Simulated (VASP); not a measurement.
# KF (Pm-3m) in VASP: phonons with PBEsol

Aim: the phonons of KF with PBEsol.

All numbers are computed with VASP 6.6.1; they aren't measurements. Logs are shortened: lines on timing, memory, paths and dates and some standing lists are left out, and cuts for length are marked.

## Step 1: The crystal as given

Symmetry: Pm-3m, No. 221, cubic system. Conventional cell: a = 3.176 Å, b = 3.176 Å, c = 3.176 Å, α = 90.00°, β = 90.00°, γ = 90.00°. K (site symmetry m-3m) is surrounded by 8 F at 2.75 Å. F (site symmetry m-3m) is surrounded by 8 K at 2.75 Å.

The cell comes from a database or a generator and needn't be the stable form of this composition.

## Step 2: Phonons, PBEsol

The input, INCAR:

```
SYSTEM = KF
PREC     = Accurate       ! precision mode
ENCUT    = 520            ! plane-wave cutoff, eV
EDIFF    = 1E-8           ! SCF threshold, eV
ISMEAR   = 0              ! smearing method
SIGMA    = 0.01           ! smearing width, eV
LREAL    = .False.        ! projectors in reciprocal space
LASPH    = .True.         ! aspherical terms in the spheres
NELM     = 100            ! most SCF steps
ALGO     = Normal         ! electronic algorithm
ISIF     = 2              ! what is computed and relaxed
LWAVE    = .False.        ! write WAVECAR
LCHARG   = .False.        ! write CHGCAR
GGA      = PS             ! functional
NBANDS   = 15             ! bands
IBRION   = 8              ! ionic algorithm
NSW      = 1              ! ionic steps
LEPSILON = .True.         ! dielectric tensor by DFPT
```

The input, KPOINTS:

```
regular mesh
0
Gamma
  8 8 8
  0 0 0
```

The input, POSCAR:

```
KF
1.0
    3.1761675711      0.0000000000      0.0000000000
    0.0000000000      3.1761675711      0.0000000000
    0.0000000000      0.0000000000      3.1761675711
K F
1 1
Direct
    0.0000000000      0.0000000000      0.0000000000
    0.5000000000      0.5000000000      0.5000000000
```

Potentials or basis: VASP PAW PBE potentials, release 64 (K_sv, F).

On the command line:

```
> cat potpaw_PBE.64/K_sv/POTCAR potpaw_PBE.64/F/POTCAR > POTCAR
> mpirun -np 1 vasp_std > vasp.out
```

OUTCAR:

```text
SYSTEM = KF
   PREC = Accurate
   ENCUT = 520
   EDIFF = 1E-8
   ISMEAR = 0
   LREAL = .False.
   LASPH = .True.
   NELM = 100
   ISIF = 2
   GGA = PS
   IBRION = 8
   NSW = 1
   LEPSILON = .True.

 ion  position               nearest neighbor table
   1  0.000  0.000  0.000-   2 2.75   2 2.75   2 2.75   2 2.75   2 2.75   2 2.75   2 2.75   2 2.75

   2  0.500  0.500  0.500-   1 2.75   1 2.75   1 2.75   1 2.75   1 2.75   1 2.75   1 2.75   1 2.75

  LATTYP: Found a simple cubic cell.
 ALAT       =     3.1761675711

  Lattice vectors:

 A1 = (   3.1761675711,   0.0000000000,   0.0000000000)
 A2 = (   0.0000000000,   3.1761675711,   0.0000000000)
 A3 = (   0.0000000000,   0.0000000000,   3.1761675711)

Analysis of symmetry for initial positions (statically):
=====================================================================
 Subroutine PRICEL returns:
 Original cell was already a primitive cell.

 Routine SETGRP: Setting up the symmetry group for a
 simple cubic supercell.

 Subroutine GETGRP returns: Found 48 space group operations
 (whereof 48 operations were pure point group operations)
 out of a pool of 48 trial point group operations.

The static configuration has the point symmetry O_h .

Analysis of symmetry for dynamics (positions and initial velocities):
=====================================================================
 Subroutine PRICEL returns:
 Original cell was already a primitive cell.

 Routine SETGRP: Setting up the symmetry group for a
 simple cubic supercell.

 Subroutine GETGRP returns: Found 48 space group operations
 (whereof 48 operations were pure point group operations)
 out of a pool of 48 trial point group operations.

The dynamic configuration has the point symmetry O_h .

 Subroutine INISYM returns: Found 48 space group operations
 (whereof 48 operations are pure point group operations),
 and found     1 'primitive' translations

----------------------------------------------------------------------------------------

                                     Primitive cell

  volume of cell :      32.0413

  direct lattice vectors                    reciprocal lattice vectors
     3.176167571  0.000000000  0.000000000     0.314844849  0.000000000  0.000000000
     0.000000000  3.176167571  0.000000000     0.000000000  0.314844849  0.000000000
     0.000000000  0.000000000  3.176167571     0.000000000  0.000000000  0.314844849

  length of vectors
     3.176167571  3.176167571  3.176167571     0.314844849  0.314844849  0.314844849

  position of ions in fractional coordinates (direct lattice)
     0.000000000  0.000000000  0.000000000
     0.500000000  0.500000000  0.500000000

  ion indices of the primitive-cell ions
   primitive index   ion index
                 1           1
                 2           2

----------------------------------------------------------------------------------------

 KPOINTS: regular mesh

Automatic generation of k-mesh.
 Grid dimensions read from file:
 generate k-points for:    8    8    8

 Generating k-lattice:

  Cartesian coordinates                     Fractional coordinates (reciprocal lattice)
[... 583 lines left out ...]
  ---------------------------------------------------
  free energy    TOTEN  =        -0.11808716 eV

  energy without entropy =       -0.11808716

------------------------ aborting loop because EDIFF is reached ----------------------------------------

--------------------------------------- Ionic step        2  -------------------------------------------

------------------------ aborting loop because EDIFF is reached ----------------------------------------

--------------------------------------- Ionic step        3  -------------------------------------------

------------------------ aborting loop because EDIFF is reached ----------------------------------------

 PIEZOELECTRIC TENSOR FIELD DIRECTION 3  (e Angst)
 -----------------------------------------------------------------------------
    -0.00006  0.00000 -0.00000           ( -0.00000  0.00000  0.00000)
     0.00000 -0.00006  0.00000           (  0.00000 -0.00000  0.00000)
    -0.00000  0.00000 -0.00118           (  0.00000  0.00000 -0.00004)

 PIEZOELECTRIC TENSOR FIELD DIRECTION 3  (C/m^2)
 -----------------------------------------------------------------------------
    -0.00003  0.00000 -0.00000
     0.00000 -0.00003  0.00000
    -0.00000  0.00000 -0.00059

--------------------------------------- Ionic step        4  -------------------------------------------

------------------------ aborting loop because EDIFF is reached ----------------------------------------

[... ionic steps 5 to 6 ...]

--------------------------------------- Ionic step        7  -------------------------------------------

 Free energy of the ion-electron system (eV)
  ---------------------------------------------------
  ---------------------------------------------------
  free energy    TOTEN  =        -0.53038178 eV

  energy without entropy =       -0.53038178

------------------------ aborting loop because EDIFF is reached ----------------------------------------

 INTERNAL STRAIN TENSOR  FOR ION    2  DIRECTION 1   (eV/Angst):
 -----------------------------------------------------------------------------
     0.00690  0.00000  0.00000
    -0.00000  0.00345 -0.00000
     0.00000 -0.00000  0.00345

 MACROSCOPIC STATIC DIELECTRIC TENSOR (including local field effects in DFT)
 ------------------------------------------------------
           2.219334    -0.000000     0.000000
          -0.000000     2.219334     0.000000
          -0.000000     0.000000     2.219334
 ------------------------------------------------------

 PIEZOELECTRIC TENSOR (including local field effects)  for field in x, y, z        (e  Angst)
          XX          YY          ZZ          XY          YZ          ZX
  --------------------------------------------------------------------------------
  x     0.00000     0.00000     0.00000     0.00000     0.00000     0.00000
  y     0.00000     0.00000     0.00000     0.00000     0.00000     0.00000
  z     0.00000     0.00000     0.00000     0.00000     0.00000     0.00000

 PIEZOELECTRIC TENSOR (including local field effects)  for field in x, y, z        (C/m^2)
          XX          YY          ZZ          XY          YZ          ZX
  --------------------------------------------------------------------------------
  x     0.00000     0.00000     0.00000     0.00000     0.00000     0.00000
  y     0.00000     0.00000     0.00000     0.00000     0.00000     0.00000
  z     0.00000     0.00000     0.00000     0.00000     0.00000     0.00000

 BORN EFFECTIVE CHARGES (including local field effects) (in |e|, cummulative output)
 ---------------------------------------------------------------------------------
 ion    1
    1     1.18095    -0.00000     0.00000
    2    -0.00000     1.18095    -0.00000
    3     0.00000    -0.00000     1.18095
 ion    2
    1    -1.18095     0.00000     0.00000
    2     0.00000    -1.18095     0.00000
    3    -0.00000     0.00000    -1.18095

 INTERNAL STRAIN TENSOR FOR ION    2 for displacements in x,y,z  (eV/Angst):
          X           Y           Z          XY          YZ          ZX
  --------------------------------------------------------------------------------
  x     0.00000     0.00000     0.00000     0.00000     0.00000     0.00000
  y     0.00000     0.00000     0.00000     0.00000     0.00000     0.00000
  z     0.00000     0.00000     0.00000     0.00000     0.00000     0.00000

 SECOND DERIVATIVES (NOT SYMMETRIZED)
 ------------------------------------
               1X          1Y          1Z          2X          2Y          2Z
  1X    -1.069135    0.000000   -0.000000    1.069135    0.000000    0.000000
  1Y    -0.000000   -1.069135    0.000000    0.000000    1.069135    0.000000
  1Z     0.000000   -0.000000   -1.069135    0.000000    0.000000    1.069135
  2X     1.077103   -0.000000    0.000000   -1.077103    0.000000   -0.000000
  2Y     0.000000    1.077103   -0.000000   -0.000000   -1.077103    0.000000
  2Z    -0.000000   -0.000000    1.077103    0.000000    0.000000   -1.077103

 Eigenvectors and eigenvalues of the dynamical matrix
 ----------------------------------------------------

   1 f  =    4.532063 THz    28.475790 2PiTHz  151.173340 cm-1    18.743097 meV
             X         Y         Z           dx          dy          dz
      0.000000  0.000000  0.000000     0.570421    0.000000    0.000000
      1.588084  1.588084  1.588084    -0.821353    0.000000    0.000000
[... 21 lines left out ...]
   6 f/i=    0.007883 THz     0.049528 2PiTHz    0.262937 cm-1     0.032600 meV
             X         Y         Z           dx          dy          dz
      0.000000  0.000000  0.000000     0.006991    0.821323    0.000000
      1.588084  1.588084  1.588084     0.004855    0.570400    0.000000

--------------------------------------------------------------------------------------------------------

 MACROSCOPIC STATIC DIELECTRIC TENSOR IONIC CONTRIBUTION
 ------------------------------------------------------
           7.339483     0.000000    -0.000000
           0.000000     7.339483    -0.000000
          -0.000000    -0.000000     7.339483
 ------------------------------------------------------

 ELASTIC MODULI CONTR FROM IONIC RELAXATION (kBar)
 Direction    XX          YY          ZZ          XY          YZ          ZX
 --------------------------------------------------------------------------------
 XX           0.0000      0.0000      0.0000      0.0000      0.0000      0.0000
 YY           0.0000      0.0000      0.0000      0.0000      0.0000      0.0000
 ZZ           0.0000      0.0000      0.0000      0.0000      0.0000      0.0000
 XY           0.0000      0.0000      0.0000      0.0000      0.0000      0.0000
 YZ           0.0000      0.0000      0.0000      0.0000      0.0000      0.0000
 ZX           0.0000      0.0000      0.0000      0.0000      0.0000      0.0000
 --------------------------------------------------------------------------------

 PIEZOELECTRIC TENSOR IONIC CONTR  for field in x, y, z        (C/m^2)
          XX          YY          ZZ          XY          YZ          ZX
  --------------------------------------------------------------------------------
  x     0.00000     0.00000     0.00000     0.00000     0.00000     0.00000
  y     0.00000     0.00000     0.00000     0.00000     0.00000     0.00000
  z     0.00000     0.00000     0.00000     0.00000     0.00000     0.00000
```

Wall time 3 min (1 thread of Intel Xeon Platinum 8488C (Sapphire Rapids), shared host); peak memory 0.22 GiB.

Results:

- Electronic dielectric tensor (diagonal): 2.22
- Born charges (mean of the diagonal): K +1.18; F -1.18 e
- Highest phonon frequency at Γ, LO-TO splitting left out: 151 cm⁻¹

Phonon frequencies in cm⁻¹ (negative: imaginary):
```csv
q point,frequencies
"(0.000, 0.000, 0.000)",0 0 0 151 151 151
```

Electronic dielectric tensor:
```
2.22 0.00 0.00
0.00 2.22 0.00
0.00 0.00 2.22
```

Born effective charge tensors (e):
atom 1, K
```
1.18 0.00 0.00
0.00 1.18 0.00
0.00 0.00 1.18
```
atom 2, F
```
-1.18  0.00  0.00
 0.00 -1.18  0.00
 0.00  0.00 -1.18
```
